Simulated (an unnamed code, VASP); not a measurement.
# SnS2 (Berndtite-2T) in two plane-wave programs

Aim: how closely do two programs agree when they are given the same cell, functional and k mesh? The cell is taken from a series of VASP runs on this material, whose earlier steps may have relaxed, scaled or displaced it; both programs get it as it stands.

Method: plane waves, with VASP 6.6.1 beside it; single point at PBE with D3(BJ) and band structure at PBE with D3(BJ), in the unnamed code.

## 1. Starting point

It takes space group P-3m1 (No. 164, trigonal). The conventional cell has a = 3.666 Å, b = 3.666 Å, c = 5.807 Å, α = 90.00°, β = 90.00°, γ = 120.00°. Sn has 6 S at 2.58 Å nearest. Nearest to S lie 3 Sn at 2.58 Å. Farther neighbours and most contacts between anions are not listed.

Coordinates:

```cif
data_structure
_symmetry_space_group_name_H-M 'P 1'
_symmetry_Int_Tables_number 1
_cell_length_a 3.6657
_cell_length_b 3.6657
_cell_length_c 5.8071
_cell_angle_alpha 90.000
_cell_angle_beta 90.000
_cell_angle_gamma 120.000
_cell_volume 67.58
loop_
_atom_site_label
_atom_site_type_symbol
_atom_site_fract_x
_atom_site_fract_y
_atom_site_fract_z
_atom_site_occupancy
Sn1 Sn 0.00000 0.00000 0.00000 1
S2 S 0.33333 0.66667 0.25472 1
S3 S 0.66667 0.33333 0.74528 1
```

## 2. VASP: single point, PBE with D3(BJ)

With cell and atoms fixed, the geometry can't cause a difference; cores, projectors, grids and the points listed under the comparison can.

Lines of VASP's logs that name or quote its potential files are left out.

File INCAR:

```
SYSTEM = SnS2
PREC = Accurate
ENCUT = 400
EDIFF = 1E-06
NELM = 100
ISMEAR = 0
SIGMA = 0.05
LREAL = .FALSE.
ALGO = Normal
GGA = PE
IVDW = 12
NBANDS = 19
LORBIT = 11
LWAVE = .FALSE.
LCHARG = .TRUE.
ISIF = 2
LELF = .TRUE.
LVHAR = .TRUE.
```

File POSCAR:

```
SnS2
1.0
    3.6656858516      0.0000000000      0.0000000000
   -1.8328429258      3.1745770698      0.0000000000
    0.0000000000      0.0000000000      5.8070659401
Sn S
1 2
Direct
    0.0000000000      0.0000000000      0.0000000000
    0.3333333333      0.6666666667      0.2547193894
    0.6666666667      0.3333333333      0.7452806106
```

File KPOINTS:

```
Automatic mesh
0
Gamma
8 8 5
0 0 0
```

Potentials, in the order of the species: Sn_d and S (PBE family, release 64).

On the command line:

```console
> mpirun -np 2 vasp_std
```

Numbers of over 12 decimals in the logs are rounded to 6 here.

The log of the run:

```text
[banner, memory and clock lines left out]
running    2 mpi-ranks, on    1 nodes
 distrk:  each k-point on    2 cores,    1 groups
 distr:  one band on    1 cores,    2 groups

 POSCAR found type information on POSCAR SnS
 POSCAR found :  2 types and       3 ions
 LDA part: xc-table for (Slater+PW92), standard interpolation
|                                                                             |
|           W    W    AA    RRRRR   N    N  II  N    N   GGGG   !!!           |
|           W    W   A  A   R    R  NN   N  II  NN   N  G    G  !!!           |
|           W    W  A    A  R    R  N N  N  II  N N  N  G       !!!           |
|           W WW W  AAAAAA  RRRRR   N  N N  II  N  N N  G  GGG   !            |
|           WW  WW  A    A  R   R   N   NN  II  N   NN  G    G                |
|           W    W  A    A  R    R  N    N  II  N    N   GGGG   !!!           |
|                                                                             |
|     The number of bands has been changed from the values supplied in        |
|     The orbitals not found in the WAVECAR file will be initialized with     |
|     random numbers, which is usually adequate. For correlated               |
|     calculations, however, you should redo the groundstate calculation.     |
|     I found NBANDS = 19. Now, NBANDS = 20.                                  |
|                                                                             |

 POSCAR, INCAR and KPOINTS ok, starting setup
 FFT: planning ... GRIDC
 FFT: planning ... GRID_SOFT
 FFT: planning ... GRID
 WAVECAR not read
 entering main loop
       N       E                     dE             d eps       ncg     rms          rms(c)
DAV:   1     0.191352532217E+03    0.19135E+03   -0.10800E+04  1652   0.130E+03
DAV:   2     0.716896517834E+01   -0.18418E+03   -0.17676E+03  1780   0.358E+02
DAV:   3    -0.129526896283E+02   -0.20122E+02   -0.19780E+02  1940   0.107E+02
DAV:   4    -0.136295425845E+02   -0.67685E+00   -0.67584E+00  1956   0.213E+01
DAV:   5    -0.136513773101E+02   -0.21835E-01   -0.21833E-01  2316   0.372E+00    0.865E+00
DAV:   6    -0.131722468578E+02    0.47913E+00   -0.98096E-01  2424   0.105E+01    0.621E+00
DAV:   7    -0.131480101148E+02    0.24237E-01   -0.28102E-01  1952   0.324E+00    0.206E+00
DAV:   8    -0.131474132508E+02    0.59686E-03   -0.25789E-02  2192   0.154E+00    0.618E-01
DAV:   9    -0.131477969753E+02   -0.38372E-03   -0.27019E-03  1896   0.388E-01    0.159E-01
DAV:  10    -0.131477989904E+02   -0.20151E-05   -0.35298E-04  2064   0.123E-01    0.649E-02
DAV:  11    -0.131478520254E+02   -0.53035E-04   -0.75010E-05  1828   0.521E-02    0.209E-02
DAV:  12    -0.131478521967E+02   -0.17138E-06   -0.32826E-06  2084   0.123E-02
   1 F= -.14134257E+02 E0= -.14134257E+02  d E =-.290996E-14
```

Hardware: 2 MPI ranks of AMD EPYC 7R43 (Zen 3), shared host.

Parts of OUTCAR (step 2):

```text
ion  position               nearest neighbor table
   1  0.000  0.000  0.000-   2 2.58   3 2.58   3 2.58   2 2.58   3 2.58   2 2.58
   2  0.333  0.667  0.255-   1 2.58   1 2.58   1 2.58
   3  0.667  0.333  0.745-   1 2.58   1 2.58   1 2.58

  LATTYP: Found a hexagonal cell.
 ALAT       =     3.6656858516
 C/A-ratio  =     1.5841690137

 Subroutine GETGRP returns: Found 12 space group operations
 (whereof 12 operations were pure point group operations)

The static configuration has the point symmetry D_3d.

 Found     40 irreducible k-points:

   k-points           NKPTS =     40   k-points in BZ     NKDIM =     40   number of bands    NBANDS=     20

   dimension x,y,z NGX =    24 NGY =   24 NGZ =   40
   dimension x,y,z NGXF=    48 NGYF=   48 NGZF=   80

   ENCUT  =  400.0 eV  29.40 Ry    5.42 a.u.   5.98  5.98  9.47*2*pi/ulx,y,z

   NELECT =      26.0000    total number of electrons

 k-points in reciprocal lattice and weights: Automatic mesh
   0.00000000  0.00000000  0.00000000       0.003
   0.12500000  0.00000000  0.00000000       0.019
   0.25000000  0.00000000  0.00000000       0.019
   0.37500000  0.00000000  0.00000000       0.019
   0.50000000  0.00000000  0.00000000       0.009
   0.12500000  0.12500000  0.00000000       0.019
   0.25000000  0.12500000  0.00000000       0.038
   0.37500000  0.12500000  0.00000000       0.038
   0.25000000  0.25000000  0.00000000       0.019
[...]
0.25000000  0.25000000  0.40000000       0.038
   0.37500000  0.25000000  0.40000000       0.038

 average (electrostatic) potential at core
       1-101.7518       2 -85.7104       3 -85.7104

 E-fermi :   5.1006

 k-point     1 :       0.0000    0.0000    0.0000
  band No.  band energies     occupation
    ...
      9       4.1318      2.00000
     10       4.1318      2.00000
     11       4.3691      2.00000
     12       4.3691      2.00000
     13       4.8522      2.00000
     14       6.5944      0.00000
     15       8.3883      0.00000
     16      10.1824      0.00000
     17      10.1824      0.00000
     18      13.8169      0.00000
    ...

 k-point     2 :       0.1250    0.0000    0.0000
  band No.  band energies     occupation
    ...
      9       2.8352      2.00000
     10       3.5961      2.00000
     11       3.7623      2.00000
     12       4.6022      2.00000
     13       4.8418      2.00000
     14       7.3891      0.00000
     15       9.0752      0.00000
     16       9.9278      0.00000
     17      10.4668      0.00000
     18      13.1240      0.00000
    ...

 k-point     3 :       0.2500    0.0000    0.0000
  band No.  band energies     occupation
    ...
      9       1.3383      2.00000
     10       2.6004      2.00000
     11       2.9133      2.00000
     12       4.6218      2.00000
     13       4.6250      2.00000
     14       7.3261      0.00000
     15       9.4105      0.00000
     16      10.8441      0.00000
     17      11.0009      0.00000
     18      11.9161      0.00000
    ...

 Edisp (eV)   -0.98640

  Total       0.02727     0.02727    -0.01921     0.00000     0.00000    -0.00000
  in kB       0.64662     0.64662    -0.45539     0.00000     0.00000    -0.00000
  external pressure =        0.28 kB  Pullay stress =        0.00 kB

  energy-cutoff  :      400.00
  volume of cell :       67.58
      direct lattice vectors                 reciprocal lattice vectors
     3.665685852  0.000000000  0.000000000     0.272800245  0.157501295  0.000000000
    -1.832842926  3.174577070  0.000000000     0.000000000  0.315002590  0.000000000
     0.000000000  0.000000000  5.807065940     0.000000000  0.000000000  0.172204003

 POSITION                                       TOTAL-FORCE (eV/Angst)
 -----------------------------------------------------------------------------------
      0.00000      0.00000      0.00000        -0.000000      0.000000      0.000000
     -0.00000      2.11638      1.47917         0.000000     -0.000000     -0.003860
      1.83284      1.05819      4.32789        -0.000000      0.000000      0.003860
 -----------------------------------------------------------------------------------
    total drift:                               -0.000000      0.000000      0.000000

  FREE ENERGIE OF THE ION-ELECTRON SYSTEM (eV)
  ---------------------------------------------------
  free  energy   TOTEN  =       -14.1342566584 eV

  energy  without entropy=      -14.1342566584  energy(sigma->0) =      -14.13425666

 total charge
# of ion       s       p       d       tot
------------------------------------------
    1        1.023   1.031  10.139  12.193
    2        1.367   2.332   0.000   3.699
    3        1.367   2.332   0.000   3.699
--------------------------------------------------
tot          3.757   5.695  10.139  19.591

[... 3 further parts left out ...]
```

The run ends at a pressure of 0.03 GPa, with forces up to 0.0039 eV/Å.

## 3. The unnamed code: single point, PBE with D3(BJ)

The unnamed code runs on its default PAW (the set named soft_2) files.

The same cell, functional, mesh and smearing now go to the unnamed code, which takes its cutoff from its data sets.

File input.yaml:

```yaml
crystal:
  lattice:
    - [3.6656858516, 0.0, 0.0]
    - [-1.8328429258, 3.1745770698, 0.0]
    - [0.0, 0.0, 5.8070659401]
  atoms:
    - { symbol: Sn, position: [0.0, 0.0, 0.0] }
    - { symbol: S, position: [0.3333333333, 0.6666666667, 0.2547193894] }
    - { symbol: S, position: [0.6666666667, 0.3333333333, 0.7452806106] }
hamiltonian:
  xc: pbe
  pseudopotentials: { kind: paw }
  dispersion: d3bj
kpoints:
  mp_grid: { grid: [8, 8, 5] }
scf:
  occupations: { method: gaussian, width: 0.05 }
  n_extra_bands: 4
output:
  forces: true
  stress: true
  eigenvalues: true
```

On the command line:

```console
> dft run input.yaml --threads 2 --pin off --max-ram 4608MiB --backend cpu --events-out ev --progress --plain --runs-dir out
```

The log of the run:

```text
scf.n_extra_bands = 4 over 13 filled bands (N_el = 26.0): the run solves 17 bands
Engine: dft, aarch64-unknown-linux-gnu
Pseudopotentials: kind: paw
Pseudopotential: Sn, paw, valence charge 14, recommended cutoff 420 eV (normal), Sn.paw
Pseudopotential: S, paw, valence charge 6, recommended cutoff 420 eV (normal), S.paw
Functional definition: PBE
  parameter kappa = 0.804
  parameter beta = 0.066725
  exchange = pbe_x(kappa = kappa, mu = beta*pi^2/3)
  correlation = pbe_c(beta = beta)
Crystal: 3 atoms, lattice volume = 67.577 Å³
Basis set: ecut = 420 eV, 1315 PW (Γ), exchange–correlation on 50×50×80 points (8 copies of the dense FFT grid, shifted against one another)
Bands: 17, of which v1, the nominal top of the filled ones, is band 13 counted from 1 (12 counted from 0)
Symmetry: 12 space group operations
Space group: P-3m1 (ITA 164), of the structure as read, at distance tolerance 4.1e-5 Å
k-points: 40 of 320
Non-local potential: Sn, projectors of the file, l = 0: 2, l = 1: 2, l = 2: 2, l = 3: 2
Non-local potential: S, projectors of the file, l = 0: 2, l = 1: 2, l = 2: 2
PAW form: soft (Blöchl's): semilocal exchange-correlation on the pseudo side does not see the compensation charge
PAW one-centre angular grid: Sn, 590 points (default); XC on 64 Gauss nodes
PAW one-centre angular grid: S, 110 points (default); XC on 64 Gauss nodes
Initial density: superposition of atomic densities (neutral atoms: chi_scale 0, normalization atom), corrected by the library's trained network
Initial wavefunctions: pseudopotential atomic-orbital guess
Functional: x = pbe(κ = 0.804, μ = 0.219515), c = pbe(β = 0.066725)
SCF iter   1: F=—  HF=-7830.399659 eV  |F-HF|=—  |Δ(HF+E_count)|=         —  Δρ=1.12e-3  dr2=5.96e-4  ethr=1.77e-3  ⟨swp⟩=6.4  Hψ=4014  notcnv=0
preconditioner: auto → Resta (q_TF=auto, 2.327 Å⁻¹)  ε∞=3.1  [insulator: Δε(μ)=1.329 eV  Ē_g=16.035 eV  σ=0.050 eV  W_gap=1.00  n_scr=22 (ndim 8)  ℏωp=23.0 eV  f_vac=0.018  D(μ)=0.00/eV (n_scr^D=0)  ε∞_Penn≈3.1]
SCF iter   2: F=—  HF=-7830.399065 eV  |F-HF|=—  |Δ(HF+E_count)|=   5.94e-4  Δρ=6.01e-4  dr2=2.33e-4  ethr=2.29e-6  ⟨swp⟩=2.0  Hψ=1527  notcnv=0
SCF iter   3: F=—  HF=-7830.399248 eV  |F-HF|=—  |Δ(HF+E_count)|=   1.83e-4  Δρ=3.70e-4  dr2=6.63e-5  ethr=8.96e-7  ⟨swp⟩=2.0  Hψ=1200  notcnv=0
SCF iter   4: F=—  HF=-7830.399257 eV  |F-HF|=—  |Δ(HF+E_count)|=   8.44e-6  Δρ=1.50e-4  dr2=1.16e-5  ethr=2.55e-7  ⟨swp⟩=2.0  Hψ=892  notcnv=0
SCF iter   5: F=—  HF=-7830.399254 eV  |F-HF|=—  |Δ(HF+E_count)|=   3.04e-6  Δρ=4.07e-5  dr2=2.00e-6  ethr=4.47e-8  ⟨swp⟩=2.0  Hψ=1200  notcnv=0
SCF iter   6: F=—  HF=-7830.399253 eV  |F-HF|=—  |Δ(HF+E_count)|=   4.71e-7  Δρ=2.06e-5  dr2=3.05e-7  ethr=7.71e-9  ⟨swp⟩=2.1  Hψ=836  notcnv=0
SCF iter   7: F=-7830.399253 eV  HF=-7830.399253 eV  |F-HF|=1.51e-8  |Δ(HF+E_count)|=   9.49e-8  Δρ=5.08e-6  dr2=1.78e-8  ethr=3.85e-10  ⟨swp⟩=5.2  Hψ=2554  notcnv=0
SCF 1 converged in 7 iterations: F = -7830.399253 eV  dr2 = 1.78e-8
  greatest PAW one-centre occupation: 0.993 electrons in one spin orbital (limit 2), on the Sn atom at site 0 (counted from 0), in its partial waves of l = 2
SCF converged after 7 iterations
Free energy (F): -7830.399253 eV
Harris-Foulkes:  -7830.399253 eV  (|F-HF|=1.51e-8)
Internal energy: -7830.399253 eV  (E = F + TS)
E sigma→0 (E₀):  -7830.399253 eV
Fermi energy:    7.360148 eV
--- Per-component energies (eV) ---
  E_band       = -116.490289
  E_kinetic    = 400.662780
  E_local      = -1540.820582  (includes V_loc(G=0)·N_el)
  E_nonlocal   = 27.032551
  E_hartree    = 820.197318
  E_xc         = -574.809424
  E_vxc        = -268.890725  (∫ρ·V_xc dr)
  E_paw        = -5343.193667  (= ΣΔE_a)
  E_vpaw       = -374.870362  (= ΣTr[D̂ρ^β])
  E_aug_tail   = 0.000003  (compensation charges beyond the density's cutoff)
  E_ewald      = -1618.481595
  E_disp       = -0.986638  (pairwise vdW)
  E_smearing   = -0.000000  (= −TS)
  E_closure    = -0.000000  (closes the sum)
  Σ components = -7830.399253   (vs F -7830.399253, Δ=0.00e0)
--- Forces (eV/Å), atoms counted from 1 ---
  atom   1  Sn     0.00000000     0.00000000     0.00000000
  atom   2  S      0.00000000     0.00000000     0.00207285
  atom   3  S     -0.00000000    -0.00000000    -0.00207285
  max |Σ_I F_I| component: 2.62e-31 eV/Å
--- Stress (GPa, compression-positive) ---
        0.172839       0.000000       0.000000
       -0.000000       0.172839       0.000000
        0.000000       0.000000       0.035557
  P = ⅓ Tr σ = 0.1271 GPa (1.271 kbar)
--- Band table (eV; the first three rows and the last of 40) ---
  k-point 0: bands = [... 9 lower, 5.9664, 6.2046, 6.2046, 6.6979, 8.4196, 10.2161, 12.0062, 12.0062]
  k-point 1: bands = [... 9 lower, 5.9175, 5.9207, 6.2741, 6.2741, 8.9832, 10.2480, 11.8967, 11.8967]
  k-point 2: bands = [... 9 lower, 5.8654, 5.8654, 6.3603, 6.3603, 9.5728, 10.2888, 11.7313, 11.7313]
  k-point 39: bands = [... 9 lower, 2.7336, 3.4446, 6.0485, 6.3027, 9.3593, 11.9565, 12.1960, 13.4915]
```

Run time: 2.6 s. Hardware: 2 threads of Arm Neoverse N1, shared host; peak memory 0.33 GiB; 4.8 s of CPU time.

In the SCF lines HF is the Harris–Foulkes energy and dr2 the Hartree energy of the density residual, in eV; the loop may stop once dr2 is under the threshold and the program's other checks hold. Hψ counts applications of the Hamiltonian.

The run ends at a pressure of 0.13 GPa, with forces up to 0.0021 eV/Å.

## 4. Differences

Known differences besides the potentials themselves: the cutoff is 420 eV in the unnamed code and 400 eV in VASP; VASP leaves aspherical gradient terms in its spheres out (LASPH is not set), the unnamed code keeps them. Total energies have different zeros and are not compared.

Both answers:

```tsv
quantity	unnamed code	VASP	difference
pressure (GPa)	0.13	0.03	+0.10
gap on the k mesh (eV)	1.328	1.334	-0.007
```

At this near-relaxed geometry the largest component of a force difference is 6 meV/Å. A gap on the mesh is an upper bound, since the band edges may lie between its points. The unnamed code's pressure holds a Pulay correction of 0.04 GPa; VASP's holds none.

## 5. The unnamed code: band structure, PBE with D3(BJ)

Levels along a path test the potential and the projectors away from the mesh points.

The cell is taken from a series of VASP runs on this material, whose earlier steps may have relaxed, scaled or displaced it; both programs get it as it stands.

input.yaml, the sections that differ from step 3:

```yaml
kpoints:
  mp_grid: { grid: [8, 8, 5] }
  band_path:
    path:
      - [0.0, 0.0, 0.0]
      - [0.13333, 0.0, 0.0]
      - [0.3, 0.0, 0.0]
      - [0.46667, 0.0, 0.0]
      - [0.46667, 0.06667, 0.0]
      - [0.41111, 0.17778, 0.0]
      - [0.35556, 0.28889, 0.0]
      - [0.28889, 0.28889, 0.0]
      - [0.17778, 0.17778, 0.0]
      - [0.06667, 0.06667, 0.0]
      - [0.04444, 0.04444, 0.0]
      - [0.0, 0.0, 0.03333]
      - [0.0, 0.0, 0.2]
      - [0.0, 0.0, 0.36667]
      - [0.0, 0.0, 0.5]
      - [0.16667, 0.0, 0.5]
      - [0.3, 0.0, 0.5]
      - [0.46667, 0.0, 0.5]
      - [0.46667, 0.06667, 0.5]
      - [0.41111, 0.17778, 0.5]
      - [0.35556, 0.28889, 0.5]
      - [0.28889, 0.28889, 0.5]
      - [0.17778, 0.17778, 0.5]
      - [0.06667, 0.06667, 0.5]
      - [0.5, 0.0, 0.46667]
      - [0.5, 0.0, 0.33333]
      - [0.5, 0.0, 0.3]
      - [0.5, 0.0, 0.13333]
      - [0.33333, 0.33333, 0.0]
      - [0.33333, 0.33333, 0.16667]
      - [0.33333, 0.33333, 0.33333]
      - [0.33333, 0.33333, 0.5]
    npoints: 1
scf:
  occupations: { method: gaussian, width: 0.05 }
  n_extra_bands: 7
# crystal, hamiltonian, output: as in step 3
```

The log of the run:

```text
[...]
Crystal: 3 atoms, lattice volume = 67.577 Å³
Basis set: ecut = 420 eV, 1315 PW (Γ), exchange–correlation on 50×50×80 points (8 copies of the dense FFT grid, shifted against one another)
Bands: 20, of which v1, the nominal top of the filled ones, is band 13 counted from 1 (12 counted from 0)
Symmetry: 12 space group operations
[...]
k-points: 40 of 320
[...]
k-point 0: bands = [... 9 lower, 5.9664, 6.2046, 6.2046, 6.6979, 8.4196, 10.2161, 12.0062, 12.0062, ... 3 higher]
  k-point 1: bands = [... 9 lower, 5.9174, 5.9207, 6.2741, 6.2741, 8.9832, 10.2481, 11.8967, 11.8967, ... 3 higher]
  k-point 2: bands = [... 9 lower, 5.8654, 5.8654, 6.3602, 6.3602, 9.5728, 10.2889, 11.7313, 11.7313, ... 3 higher]
  k-point 39: bands = [... 9 lower, 2.7336, 3.4446, 6.0485, 6.3027, 9.3592, 11.9565, 12.1960, 13.4915, ... 3 higher]
[key lines of the parts left out:]
SCF converged after 6 iterations
Free energy (F): -7830.399253 eV
Fermi energy:    7.360121 eV
P = ⅓ Tr σ = 0.1271 GPa (1.271 kbar)
```

Run time: 3.9 s. Hardware: 2 threads; peak memory 0.33 GiB.

(Part 1 of 2 ends here.)

[Lines on the potential files, build, host, timing and source positions are cut from VASP's logs without a mark.]

[Logs are printed without paths, hosts, clocks, repeated set-up lines and the standing remarks that a program may print on its own settings, such as how far it seeks lower states.]

[Hosts, paths, dates, database ids (printed as entryN), source tags and the programs' standing remarks are cut or masked in the printed files.]
